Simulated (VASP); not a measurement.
## Th2N3: phonons from a supercell

Aim: the phonon dispersion and thermal properties of Th2N3. The start is a cell from a database of measured crystal structures.

Method: PBEsol; plane waves and PAW (Th, N), in VASP 6.6.1.

Most raw output is cut from this account.

**1. Set-up**

Symmetry: P-3m1, No. 164, trigonal system. The conventional cell has a = 3.885 Å, b = 3.885 Å, c = 6.185 Å, α = 90.00°, β = 90.00°, γ = 120.00°. Th has 7 N at 2.34 to 2.70 Å nearest. Nearest to N lie 6 Th at 2.70 Å. Nearest to N lie 4 Th at 2.34 to 2.52 Å. Farther neighbours and most contacts between anions are not listed.

**2. Relax the host**

The cell keeps its measured volume, while shape and atoms relax.

Contents of INCAR:

```
SYSTEM = Th2N3
PREC = Accurate
ENCUT = 520
EDIFF = 1E-06
NELM = 120
ISMEAR = 0
SIGMA = 0.05
LREAL = .FALSE.
ALGO = Normal
GGA = PS
NBANDS = 25
LASPH = .TRUE.
LORBIT = 11
LWAVE = .FALSE.
LCHARG = .FALSE.
KPAR = 2
NCORE = 4
IBRION = 2
NSW = 40
ISIF = 4
EDIFFG = -0.02
POTIM = 0.4
```

Contents of POSCAR:

```
Th2N3
1.0
    3.8855000000      0.0000000000      0.0000000000
   -1.9427500000      3.3649417064      0.0000000000
    0.0000000000      0.0000000000      6.1846000000
Th N
2 3
Direct
    0.3333333333      0.6666666667      0.2416800000
    0.6666666667      0.3333333333      0.7583200000
    0.0000000000      0.0000000000      0.0000000000
    0.3333333333      0.6666666667      0.6497300000
    0.6666666667      0.3333333333      0.3502700000
```

Contents of KPOINTS:

```
Automatic mesh
0
Gamma
6 6 3
0 0 0
```

The projector-augmented-wave data sets are Th and N (PBE family, release 64).

Started as:

```console
mpirun -np 8 vasp_std
```

It took 2.2 min on 8 MPI ranks of AMD EPYC 7R13 (Zen 3), shared host; peak memory 1.1 GiB.

This run has no spin polarisation. Its electron count is odd, so without a moment it is a metal by construction. The k-mesh is coarse for a metal. The PAW data sets were made with PBE, which is usual practice but a small mismatch for other functionals. The run keeps the 12 symmetry operations of its start, so it cannot find a distortion of lower symmetry.

Step by step:

| step | energy less that of the first step (eV) | largest force (eV/Å) | pressure (GPa) | volume (Å³) |
| --- | --- | --- | --- | --- |
| 1 | 0.0000 | 0.7449 | -4.01 | 80.86 |
| 2 | -0.0497 | 0.3057 | -3.71 | 80.86 |
| 3 | -0.0580 | 0.2731 | -3.39 | 80.86 |
| 4 | -0.0640 | 0.1020 | -3.71 | 80.86 |
| 5 | -0.0643 | 0.0563 | -3.79 | 80.86 |
| 6 | -0.0656 | 0.0383 | -3.76 | 80.86 |
| 7 | -0.0661 | 0.0878 | -3.71 | 80.86 |
| 8 | -0.0661 | 0.0802 | -3.72 | 80.86 |
| 9 | -0.0665 | 0.0182 | -3.53 | 80.86 |

| conventional cell, symmetrised | before | after | change |
| --- | --- | --- | --- |
| a (Å) | 3.885 | 3.913 | +0.7 % |
| b (Å) | 3.885 | 3.913 | +0.7 % |
| c (Å) | 6.185 | 6.097 | -1.4 % |
| volume (Å³/atom) | 16.17 | 16.17 | +0.0 % |

The atoms that moved most (Å, as changes of fractional coordinates times the final cell):

| atom | dx | dy | dz | length |
| --- | --- | --- | --- | --- |
| N4 | 0.000 | 0.000 | -0.047 | 0.047 |
| N5 | 0.000 | 0.000 | 0.047 | 0.047 |
| Th2 | 0.000 | 0.000 | -0.043 | 0.043 |
| Th1 | 0.000 | 0.000 | 0.043 | 0.043 |

Final coordinates:

```xyz
5
Lattice="3.9133 0.0000 0.0000 -1.9566 3.3890 0.0000 0.0000 0.0000 6.0972" Properties=species:S:1:pos:R:3 pbc="T T T"
Th    0.0000    2.2593    1.5165
Th    1.9566    1.1297    4.5807
N     0.0000    0.0000    0.0000
N     0.0000    2.2593    3.9146
N     1.9566    1.1297    2.1825
```

Numbers from this step:

```yaml
electronic_cycles: 76
electrons: 39
free_energy_toten: -49.23 eV
energy_at_zero_smearing: -49.22 eV
fermi_energy: 5.880 eV
pressure: -3.526 GPa
labelled_metallic_from_the_levels_on_this_mesh: yes
```

The run ended after 9 ionic steps, 0.067 eV below its first step, once the forces on the free atoms met EDIFFG = -0.02.

**3. Tight relaxation**

The cell keeps its measured volume, while shape and atoms relax. Force constants are second derivatives, so the residual forces must be far smaller than usual.

Contents of INCAR:

```
SYSTEM = Th2N3
PREC = Accurate
ENCUT = 480
EDIFF = 1E-08
NELM = 120
ISMEAR = 1
SIGMA = 0.2
LREAL = .FALSE.
ALGO = Fast
GGA = PS
NBANDS = 25
LASPH = .TRUE.
LORBIT = 11
LWAVE = .FALSE.
LCHARG = .FALSE.
KPAR = 2
NCORE = 4
IBRION = 1
NSW = 30
ISIF = 4
EDIFFG = -0.002
POTIM = 0.4
```

Contents of POSCAR:

```
Th2N3
1.0
    3.9132604962      0.0000000000      0.0000000000
   -1.9566302481      3.3889830014      0.0000000000
    0.0000000000      0.0000000000      6.0971646794
Th N
2 3
Direct
    0.3333333333      0.6666666667      0.2487206384
    0.6666666667      0.3333333333      0.7512793616
    0.0000000000      0.0000000000      0.0000000000
    0.3333333333      0.6666666667      0.6420405948
    0.6666666667      0.3333333333      0.3579594052
```

Contents of KPOINTS:

```
Automatic mesh
0
Gamma
10 10 6
0 0 0
```

Started as:

```console
mpirun -np 8 vasp_std
```

Wall time 6.7 min (8 MPI ranks); peak memory 1.3 GiB; 53 min of CPU time.

Relaxation path:

| step | energy less that of the first step (eV) | largest force (eV/Å) | pressure (GPa) | volume (Å³) |
| --- | --- | --- | --- | --- |
| 1 | 0.0000 | 0.0223 | -3.77 | 80.86 |
| 2 | -0.0005 | 0.0268 | -3.68 | 80.86 |
| 3 | -0.0007 | 0.0221 | -3.64 | 80.86 |
| 4 | -0.0008 | 0.0139 | -3.62 | 80.86 |
| 5 | -0.0008 | 0.0016 | -3.60 | 80.86 |

| conventional cell, symmetrised | before | after | change |
| --- | --- | --- | --- |
| a (Å) | 3.913 | 3.905 | -0.2 % |
| b (Å) | 3.913 | 3.905 | -0.2 % |
| c (Å) | 6.097 | 6.122 | +0.4 % |
| volume (Å³/atom) | 16.17 | 16.17 | -0.0 % |

Final coordinates:

```cif
data_structure
_symmetry_space_group_name_H-M 'P 1'
_symmetry_Int_Tables_number 1
_cell_length_a 3.9055
_cell_length_b 3.9055
_cell_length_c 6.1215
_cell_angle_alpha 90.000
_cell_angle_beta 90.000
_cell_angle_gamma 120.000
_cell_volume 80.86
loop_
_atom_site_label
_atom_site_type_symbol
_atom_site_fract_x
_atom_site_fract_y
_atom_site_fract_z
_atom_site_occupancy
Th1 Th 0.33333 0.66667 0.24903 1
Th2 Th 0.66667 0.33333 0.75097 1
N3 N 0.00000 0.00000 0.00000 1
N4 N 0.33333 0.66667 0.64115 1
N5 N 0.66667 0.33333 0.35885 1
```

Numbers from this step:

| Item | Value |
| --- | --- |
| electronic cycles | 113 |
| free energy (TOTEN) | -49.25 eV |
| energy at zero smearing | -49.24 eV |
| Fermi energy | 5.888 eV |
| pressure | -3.598 GPa |

The run ended after 5 ionic steps, 0.001 eV below its first step, once the forces on the free atoms met EDIFFG = -0.002.

**4. Force constants in the supercell**

System of this step: Th2N3. It takes space group P-3m1 (No. 164, trigonal). Conventional cell: a = 3.905 Å, b = 3.905 Å, c = 6.122 Å, α = 90.00°, β = 90.00°, γ = 120.00°. Nearest to Th lie 7 N at 2.35 to 2.72 Å. Nearest to N lie 6 Th at 2.72 Å. Nearest to N lie 4 Th at 2.35 to 2.40 Å. Farther neighbours and most contacts between anions are not listed.

Each independent atom is moved by 0.015 Å both ways; the forces give the force constants out to half the supercell.

Contents of INCAR:

```
SYSTEM = Th2N3
PREC = Accurate
ENCUT = 480
EDIFF = 1E-07
NELM = 120
ISMEAR = 1
SIGMA = 0.2
LREAL = Auto
ALGO = Fast
GGA = PS
NBANDS = 184
LASPH = .TRUE.
LWAVE = .FALSE.
LCHARG = .FALSE.
KPAR = 8
IBRION = 6
NSW = 1
NFREE = 2
POTIM = 0.015
ISIF = 0
ADDGRID = .TRUE.
```

Contents of POSCAR:

```
Th2N3
1.0
    7.8109198282      0.0000000000      0.0000000000
   -3.9054599140      6.7644549982      0.0000000000
    0.0000000000      0.0000000000     12.2430907682
Th N
16 24
Direct
    0.1666666666      0.3333333334      0.1245141768
    0.1666666666      0.3333333334      0.6245141768
    0.1666666666      0.8333333333      0.1245141768
    0.1666666666      0.8333333333      0.6245141768
    0.6666666667      0.3333333334      0.1245141768
    0.6666666667      0.3333333334      0.6245141768
    0.6666666667      0.8333333333      0.1245141768
    0.6666666667      0.8333333333      0.6245141768
    0.3333333334      0.1666666666      0.3754858232
    0.3333333334      0.1666666666      0.8754858232
    0.3333333334      0.6666666666      0.3754858232
    0.3333333334      0.6666666666      0.8754858232
    0.8333333334      0.1666666666      0.3754858232
    0.8333333334      0.1666666666      0.8754858232
    0.8333333334      0.6666666666      0.3754858232
    0.8333333334      0.6666666666      0.8754858232
    0.0000000000      0.0000000000      0.0000000000
    0.0000000000      0.0000000000      0.5000000000
    0.0000000000      0.5000000000      0.0000000000
    0.0000000000      0.5000000000      0.5000000000
    0.5000000000      0.0000000000      0.0000000000
    0.5000000000      0.0000000000      0.5000000000
    0.5000000000      0.5000000000      0.0000000000
    0.5000000000      0.5000000000      0.5000000000
    0.1666666666      0.3333333334      0.3205727892
    0.1666666666      0.3333333334      0.8205727892
    0.1666666666      0.8333333333      0.3205727892
    0.1666666666      0.8333333333      0.8205727892
    0.6666666667      0.3333333334      0.3205727892
    0.6666666667      0.3333333334      0.8205727892
    0.6666666667      0.8333333333      0.3205727892
    0.6666666667      0.8333333333      0.8205727892
    0.3333333334      0.1666666666      0.1794272108
    0.3333333334      0.1666666666      0.6794272109
    0.3333333334      0.6666666666      0.1794272108
    0.3333333334      0.6666666666      0.6794272109
    0.8333333334      0.1666666666      0.1794272108
    0.8333333334      0.1666666666      0.6794272109
    0.8333333334      0.6666666666      0.1794272108
    0.8333333334      0.6666666666      0.6794272109
```

Contents of KPOINTS:

```
Automatic mesh
0
Gamma
5 5 3
0 0 0
```

Started as:

```console
mpirun -np 8 vasp_std
```

Run time: 3.4 h. Hardware: 8 MPI ranks.

The run was stopped at its time limit, so it gives no result of its own.

**5. Outcome**

```
result : none
```

**Reading.** The session ends without its result: «force constants in the supercell» met its time limit.

[Lines on the potential files, build, host, timing and source positions are cut from VASP's logs without a mark.]

[Logs are printed without paths, hosts, clocks, repeated set-up lines and the standing remarks that a program may print on its own settings, such as how far it seeks lower states.]

[Hosts, paths, dates, database ids (printed as entryN), source tags and the programs' standing remarks are cut or masked in the printed files.]

[Runs that stopped without an error message from VASP are left out.]
